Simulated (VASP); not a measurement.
# MoW (Cmmm) in VASP: notebook, part 2 of 2

VASP 6.6.1.

**5. Single point, PBEsol (uniaxial strain along c: +3.0 %)**

INCAR reads:

```
PREC = Accurate
ENCUT = 520
EDIFF = 1E-7
ISMEAR = 0
SIGMA = 0.1
LREAL = F
LASPH = T
NELM = 100
ALGO = Normal
ISIF = 2
LWAVE = F
LCHARG = T
GGA = PS
LELF = T
LVHAR = T
NBANDS = 36
```

KPOINTS reads:

```
Automatic mesh
0
Gamma
  14 10 10
```

POSCAR reads:

```
MoW
1.0
    3.1188833339      0.0000000000      0.0000000000
    0.0000000000      4.4102187239      0.0000000000
    0.0000000000      0.0000000000      4.5777126391
Mo W
2 2
Direct
    0.0000000000      0.0000000000      0.0000000000
    0.5000000000      0.5000000000      0.0000000000
    0.5000000000      0.0000000000      0.5000000000
    0.0000000000      0.5000000000      0.5000000000
```

Potentials or basis: VASP PAW PBE potentials, release 64 (Mo_sv, W_sv).

Started as:

```console
cat potpaw_PBE.64/Mo_sv/POTCAR potpaw_PBE.64/W_sv/POTCAR > POTCAR
mpirun -np 1 vasp_std > vasp.out
```

OUTCAR:

```text
PREC = Accurate
   ENCUT = 520
   EDIFF = 1E-7
   ISMEAR = 0
   LREAL = F
   LASPH = T
   NELM = 100
   ISIF = 2
   GGA = PS

 ion  position               nearest neighbor table
   1  0.000  0.000  0.000-   2 2.70   2 2.70   2 2.70   2 2.70   3 2.77   3 2.77   3 2.77   3 2.77
                             4 3.18   4 3.18   4 3.18   4 3.18
   2  0.500  0.500  0.000-   1 2.70   1 2.70   1 2.70   1 2.70   4 2.77   4 2.77   4 2.77   4 2.77
                             3 3.18   3 3.18   3 3.18   3 3.18
   3  0.500  0.000  0.500-   4 2.70   4 2.70   4 2.70   4 2.70   1 2.77   1 2.77   1 2.77   1 2.77
                             2 3.18   2 3.18   2 3.18   2 3.18
   4  0.000  0.500  0.500-   3 2.70   3 2.70   3 2.70   3 2.70   2 2.77   2 2.77   2 2.77   2 2.77
                             1 3.18   1 3.18   1 3.18   1 3.18

  LATTYP: Found a simple orthorhombic cell.
 ALAT       =     3.1188833339
 B/A-ratio  =     1.4140377346
 C/A-ratio  =     1.4677409024

  Lattice vectors:

 A1 = (   3.1188833339,   0.0000000000,   0.0000000000)
 A2 = (   0.0000000000,   4.4102187239,   0.0000000000)
 A3 = (   0.0000000000,   0.0000000000,   4.5777126391)

Analysis of symmetry for initial positions (statically):
=====================================================================
 Subroutine PRICEL returns following result:

  LATTYP: Found a base centered orthorhombic cell.
 ALAT       =     3.1188833339
 B/A-ratio  =     1.4140377346
 C/A-ratio  =     1.4677409024

  Lattice vectors:

 A1 = (   1.5594416669,  -2.2051093619,   0.0000000000)
 A2 = (   1.5594416669,   2.2051093619,   0.0000000000)
 A3 = (   0.0000000000,   0.0000000000,   4.5777126391)

   2 primitive cells build up your supercell.

 Routine SETGRP: Setting up the symmetry group for a
 simple orthorhombic supercell.

 Subroutine GETGRP returns: Found  8 space group operations
 (whereof  8 operations were pure point group operations)
[... 140 lines left out ...]
   NUPDOWN=      -1.0000    fix difference up-down
   EMIN   =  10.00;   EMAX   =-10.00  energy-range for DOS
   EFERMI =   0.00;   METHOD = LEGACY
   ISMEAR =     0;   SIGMA  =   0.10  broadening in eV -4-tet -1-fermi 0-gaus
   EFERMI_NEDOS =   21; number of points for ismear=-14 and -15
   IALGO  =     38    algorithm
   IMIX   =      4    mixing-type and parameters
     AMIX     =   0.40;   BMIX     =  1.00
     AMIX_MAG =   1.60;   BMIX_MAG =  1.00
  volume/ion in A,a.u.               =      15.74       106.23
  Fermi-wavevector in a.u.,A,eV,Ry     =   1.574351  2.975092 33.723145  2.478581
  Thomas-Fermi vector in A             =   2.675498
   LORBIT       =      0    0 simple, 1 ext, 2 COOP (PROOUT), +10 PAW based schemes
   GGA     = PS    functional components
   LHFCALC =     F    Hartree Fock is set to
   AEXX    =    0.0000 exact exchange contribution
   IVDW    =     0    specifies the selected vdW correction
   LEPSILON=     F    determine dielectric tensor
   LRPA    =     F    only Hartree local field effects (RPA)
 non-spin polarized calculation
 Gauss-broadening in eV      SIGMA  =   0.10
  energy-cutoff  :      520.00
  volume of cell :       62.97
 maximum number of plane-waves:      1724
 NGX is ok and might be reduce to    24
   NGX = 11   NGY = 17   NGZ = 17

 number of electron      56.0000000 magnetization

 Free energy of the ion-electron system (eV)
  ---------------------------------------------------
  ext. energy  EPLUGINS =         0.00000000
  ---------------------------------------------------
  free energy    TOTEN  =       -51.12009541 eV

  energy without entropy =      -51.10932103  energy(sigma->0) =      -51.11470822

 E-fermi :  11.8809     XC(G=0): -13.6455

 val. band max:       11.8805840009   @ k =   0.0714   0.4000   0.2000
 cond. band min:      11.8836085532   @ k =   0.2143   0.2000   0.0000
 fundamental gap:      0.0030245523
 Fermi energy:        11.8808717682

 k-point     1 :       0.0000    0.0000    0.0000
  band No.  band energies     occupation
      1     -62.2077      2.00000
      2     -62.0667      2.00000
      3     -49.2380      2.00000
      4     -48.9833      2.00000
      5     -27.0033      2.00000
      6     -26.5989      2.00000
[... 925 lines left out ...]
     35      14.6738      0.00000
     36      14.6738      0.00000

 [... further k-points ...]
[... 5 lines left out ...]
  --------------------------------------------------------------------------------------
  -------------------------------------------------------------------------------------
  Total        0.1924136     -0.1952395     -4.0176901     -0.0000000      0.0000000      0.0000000
  in kB        4.8959689     -4.9678733   -102.2302041     -0.0000000      0.0000000      0.0000000
  external PRESSURE =     -34.1007028 kB  Pullay stress =       0.0000000 kB

 VOLUME and BASIS-vectors are now :
 -----------------------------------------------------------------------------
  energy-cutoff  :      520.00
  volume of cell :       62.97
      direct lattice vectors                 reciprocal lattice vectors
     3.118883334  0.000000000  0.000000000     0.320627575  0.000000000  0.000000000
     0.000000000  4.410218724  0.000000000     0.000000000  0.226746124  0.000000000
     0.000000000  0.000000000  4.577712639     0.000000000  0.000000000  0.218449710

 POSITION                                       TOTAL-FORCE (eV/Angst)
 -----------------------------------------------------------------------------------
      0.00000      0.00000      0.00000         0.000000      0.000000     -0.000000
      1.55944      2.20511      0.00000         0.000000     -0.000000      0.000000
      1.55944      0.00000      2.28886         0.000000      0.000000     -0.000000
      0.00000      2.20511      2.28886         0.000000      0.000000     -0.000000
 -----------------------------------------------------------------------------------
    total drift:                                0.000000     -0.000000     -0.000000

  FREE ENERGIE OF THE ION-ELECTRON SYSTEM (eV)
  ---------------------------------------------------
  free  energy   TOTEN  =       -51.1200954150 eV

  energy  without entropy=      -51.1093210330  energy(sigma->0) =      -51.11470822
```

It took 4 min on 1 thread of AMD EPYC 9R45 (Zen 5), shared host; peak memory 0.56 GiB.

Results:

```
Free energy            : -51.1201 eV
Pressure               : -3.4 GPa
Band gap on the k mesh : zero (bands 28 and 29 overlap by 2.05 eV)
```

Levels at points of the mesh, in eV from the Fermi level:
```
           k point  band 24  band 25  band 26  band 27  band 28  band 29  band 30  band 31  band 32  band 33
(0.00, 0.00, 0.00)    -1.56    -1.52    -0.94     0.73     1.33     1.47     1.54     1.89     2.21     2.27
(0.50, 0.00, 0.00)    -2.72    -2.71    -2.71    -0.69    -0.69    -0.68    -0.68     1.00     1.00     2.67
(0.00, 0.50, 0.00)    -2.23    -1.64    -1.64    -0.60    -0.60     0.19     0.19     0.88     0.88     1.21
(0.50, 0.50, 0.00)    -3.27    -2.03    -2.03    -1.85    -1.85     1.33     1.33     2.07     2.07     2.56
(0.00, 0.00, 0.50)    -2.60    -2.05    -1.90    -0.83    -0.48     0.13     0.25     1.12     1.15     1.80
(0.50, 0.00, 0.50)    -2.94    -2.13    -2.13    -1.83    -1.83     1.23     1.23     1.39     1.39     2.68
(0.00, 0.50, 0.50)    -2.79    -0.75    -0.75    -0.52    -0.52    -0.48    -0.48    -0.45    -0.45     1.14
(0.50, 0.50, 0.50)    -3.57     1.00     1.00     1.37     1.37     1.63     1.63     2.14     2.14     2.57
```

Caveat: the cell differs from its parent crystal (uniaxial strain along c: +3.0 %); the stress differs along the axes, from -10 to 0 GPa; the PAW data sets were made with another functional, which shifts forces and pressure a little; spin-orbit coupling is left out, which moves the levels of the heavy elements.

**6. Single point, PBEsol (uniaxial strain along c: +1.5 %, then relaxed in part)**

INCAR reads:

```
  PREC = Accurate
  ENCUT = 520
  EDIFF = 1E-6
  ISMEAR = 0
  SIGMA = 0.1
  LREAL = False
  LASPH = True
  NELM = 100
  ALGO = Normal
  ISIF = 2
  LWAVE = False
  LCHARG = False
  GGA = PS
  NBANDS = 36
```

KPOINTS reads:

```
regular mesh
0
Gamma
  14 10 10
```

POSCAR reads:

```
MoW
1.0
    3.1306612831      0.0000000000      0.0000000000
    0.0000000000      4.4222829466      0.0000000000
    0.0000000000      0.0000000000      4.5110469210
Mo W
2 2
Direct
    0.0000000000      0.0000000000      0.0000000000
    0.5000000000      0.5000000000      0.0000000000
    0.5000000000      0.0000000000      0.5000000000
    0.0000000000      0.5000000000      0.5000000000
```

Potentials or basis: VASP PAW PBE potentials, release 64 (Mo_sv, W_sv).

Started as:

```console
cat potpaw_PBE.64/Mo_sv/POTCAR potpaw_PBE.64/W_sv/POTCAR > POTCAR
mpirun -np 1 vasp_std > vasp.out
```

OUTCAR:

```text
PREC = Accurate
   ENCUT = 520
   EDIFF = 1E-6
   ISMEAR = 0
   LREAL = False
   LASPH = True
   NELM = 100
   ISIF = 2
   GGA = PS

 ion  position               nearest neighbor table
   1  0.000  0.000  0.000-   2 2.71   2 2.71   2 2.71   2 2.71   3 2.75   3 2.75   3 2.75   3 2.75
                             4 3.16   4 3.16   4 3.16   4 3.16
   2  0.500  0.500  0.000-   1 2.71   1 2.71   1 2.71   1 2.71   4 2.75   4 2.75   4 2.75   4 2.75
                             3 3.16   3 3.16   3 3.16   3 3.16
   3  0.500  0.000  0.500-   4 2.71   4 2.71   4 2.71   4 2.71   1 2.75   1 2.75   1 2.75   1 2.75
                             2 3.16   2 3.16   2 3.16   2 3.16
   4  0.000  0.500  0.500-   3 2.71   3 2.71   3 2.71   3 2.71   2 2.75   2 2.75   2 2.75   2 2.75
                             1 3.16   1 3.16   1 3.16   1 3.16

  LATTYP: Found a simple orthorhombic cell.
 ALAT       =     3.1306612831
 B/A-ratio  =     1.4125715134
 C/A-ratio  =     1.4409246204

  Lattice vectors:

 A1 = (   3.1306612831,   0.0000000000,   0.0000000000)
 A2 = (   0.0000000000,   4.4222829466,   0.0000000000)
 A3 = (   0.0000000000,   0.0000000000,   4.5110469210)

Analysis of symmetry for initial positions (statically):
=====================================================================
[... 194 lines left out ...]

  energy without entropy =      -51.15439822  energy(sigma->0) =      -51.15934065

 E-fermi :  12.0085     XC(G=0): -13.6926

 val. band max:       12.0077279013   @ k =   0.0714   0.0000   0.3000
 cond. band min:      12.0094110400   @ k =   0.0000   0.3000   0.5000
 fundamental gap:      0.0016831387
 Fermi energy:        12.0084646544

 k-point     1 :       0.0000    0.0000    0.0000
  band No.  band energies     occupation
      1     -62.0688      2.00000
      2     -61.9328      2.00000
      3     -49.0976      2.00000
      4     -48.8512      2.00000
      5     -26.8550      2.00000
      6     -26.4796      2.00000
[... 925 lines left out ...]
     35      14.7975      0.00000
     36      14.7975      0.00000

 [... further k-points ...]
[... 5 lines left out ...]
  --------------------------------------------------------------------------------------
  -------------------------------------------------------------------------------------
  Total        0.2284503      0.2425260     -1.9011852      0.0000000      0.0000000      0.0000000
  in kB        5.8606043      6.2216986    -48.7725032      0.0000000      0.0000000      0.0000000
  external PRESSURE =     -12.2300668 kB  Pullay stress =       0.0000000 kB

 VOLUME and BASIS-vectors are now :
 -----------------------------------------------------------------------------
  energy-cutoff  :      520.00
  volume of cell :       62.45
      direct lattice vectors                 reciprocal lattice vectors
     3.130661283  0.000000000  0.000000000     0.319421333  0.000000000  0.000000000
     0.000000000  4.422282947  0.000000000     0.000000000  0.226127548  0.000000000
     0.000000000  0.000000000  4.511046921     0.000000000  0.000000000  0.221678031

 POSITION                                       TOTAL-FORCE (eV/Angst)
 -----------------------------------------------------------------------------------
      0.00000      0.00000      0.00000        -0.000000     -0.000000      0.000000
      1.56533      2.21114      0.00000         0.000000      0.000000     -0.000000
      1.56533      0.00000      2.25552        -0.000000     -0.000000      0.000000
      0.00000      2.21114      2.25552        -0.000000     -0.000000      0.000000
 -----------------------------------------------------------------------------------
    total drift:                                0.000000     -0.000000     -0.000000

  FREE ENERGIE OF THE ION-ELECTRON SYSTEM (eV)
  ---------------------------------------------------
  free  energy   TOTEN  =       -51.1642830864 eV

  energy  without entropy=      -51.1543982163  energy(sigma->0) =      -51.15934065
```

OSZICAR:

```text
N       E                     dE             d eps       ncg     rms          rms(c)
DAV:   1     0.707409166979E+03    0.70741E+03   -0.32669E+04 20736   0.175E+03
DAV:   2    -0.176792489793E+02   -0.72509E+03   -0.70950E+03 22096   0.561E+02
DAV:   3    -0.533150758130E+02   -0.35636E+02   -0.34519E+02 24856   0.121E+02
DAV:   4    -0.540690866656E+02   -0.75401E+00   -0.74357E+00 24900   0.164E+01
DAV:   5    -0.540790326611E+02   -0.99460E-02   -0.99335E-02 24012   0.196E+00    0.386E+01
DAV:   6    -0.516968304088E+02    0.23822E+01   -0.46557E+00 22200   0.144E+01    0.135E+01
DAV:   7    -0.513113854913E+02    0.38544E+00   -0.24469E+00 25028   0.878E+00    0.243E+00
DAV:   8    -0.511836773267E+02    0.12771E+00   -0.87519E-01 24412   0.398E+00    0.144E+00
DAV:   9    -0.511652261840E+02    0.18451E-01   -0.52737E-02 24324   0.127E+00    0.435E-01
DAV:  10    -0.511643002160E+02    0.92597E-03   -0.26995E-03 26288   0.349E-01    0.139E-01
DAV:  11    -0.511642843847E+02    0.15831E-04   -0.12182E-04 25216   0.591E-02    0.709E-02
DAV:  12    -0.511642829402E+02    0.14445E-05   -0.28022E-05 24072   0.362E-02    0.118E-02
DAV:  13    -0.511642830864E+02   -0.14620E-06   -0.22956E-06 17116   0.105E-02
   1 F= -.51164283E+02 E0= -.51159341E+02  d E =-.988487E-02
```

stdout:

```text
POSCAR found type information on POSCAR MoW
 POSCAR found :  2 types and       4 ions
 scaLAPACK will be used
 -----------------------------------------------------------------------------
|                                                                             |
|                                                                             |
|     You enforced a specific xc type in the INCAR file but a different       |
|     I HOPE YOU KNOW WHAT YOU ARE DOING!                                     |
|                                                                             |
 -----------------------------------------------------------------------------

 LDA part: xc-table for (Slater+PW92), standard interpolation
 POSCAR, INCAR and KPOINTS ok, starting setup
 FFT: planning ... GRIDC
 FFT: planning ... GRID_SOFT
 FFT: planning ... GRID
 WAVECAR not read
 entering main loop
```

It took 3.4 min on 1 thread of AMD EPYC 9R45 (Zen 5), shared host; peak memory 0.55 GiB.

Results:

- Free energy: -51.1643 eV
- Pressure: -1.2 GPa
- Band gap on the k mesh: zero (bands 28 and 29 overlap by 2.01 eV)

Caveat: the cell differs from its parent crystal (uniaxial strain along c: +1.5 %, then relaxed in part); the stress differs along the axes, from -5 to 1 GPa; the PAW data sets were made with another functional, which shifts forces and pressure a little; spin-orbit coupling is left out, which moves the levels of the heavy elements.

**7. The runs side by side**

| level | potentials or basis | cell | k mesh | gap on the mesh (eV) | pressure (GPa) |
| --- | --- | --- | --- | --- | --- |
| PBEsol | VASP PAW PBE potentials, release 64 (Mo_sv, W_sv) | a = 2.746, b = 2.746, c = 4.573 Å, angles 90.0, 90.0, 109.4°, 2 atoms, atomic positions A | 16 × 16 × 10 | none | -12.4 |
| LDA | VASP PAW LDA potentials, release 64 (Mo_sv, W_sv) | a = 2.835, b = 2.835, c = 4.649 Å, angles 90.0, 90.0, 109.5°, 2 atoms, atomic positions A | 16 × 16 × 10 | none | -32.5 |
| PBEsol | VASP PAW PBE potentials, release 64 (Mo_sv, W_sv) | a = 3.122, b = 4.399, c = 4.578 Å, 4 atoms, atomic positions B | 14 × 10 × 10 | none | -2.9 |
| PBEsol | VASP PAW PBE potentials, release 64 (Mo_sv, W_sv) | a = 3.119, b = 4.410, c = 4.578 Å, 4 atoms, atomic positions B | 14 × 10 × 10 | none | -3.4 |
| PBEsol | VASP PAW PBE potentials, release 64 (Mo_sv, W_sv) | a = 3.131, b = 4.422, c = 4.511 Å, 4 atoms, atomic positions B | 14 × 10 × 10 | none | -1.2 |

Alike in all rows: task single point; no spin polarisation; cutoff (eV) 520; smearing gaussian 0.1 eV.

Caveats: spin-orbit coupling is left out, which moves the levels of the heavy elements; the PAW data sets were made with another functional, which shifts forces and pressure a little (at least some runs); the cell stands under tension (at least some runs); the stress differs along the axes, from -10 to 1 GPa (at least some runs); the stress differs along the axes, from -10 to 0 GPa (at least some runs); the stress differs along the axes, from -5 to 1 GPa (at least some runs).

Total energies depend on the potentials used, so only differences within one code and one set of settings carry meaning.
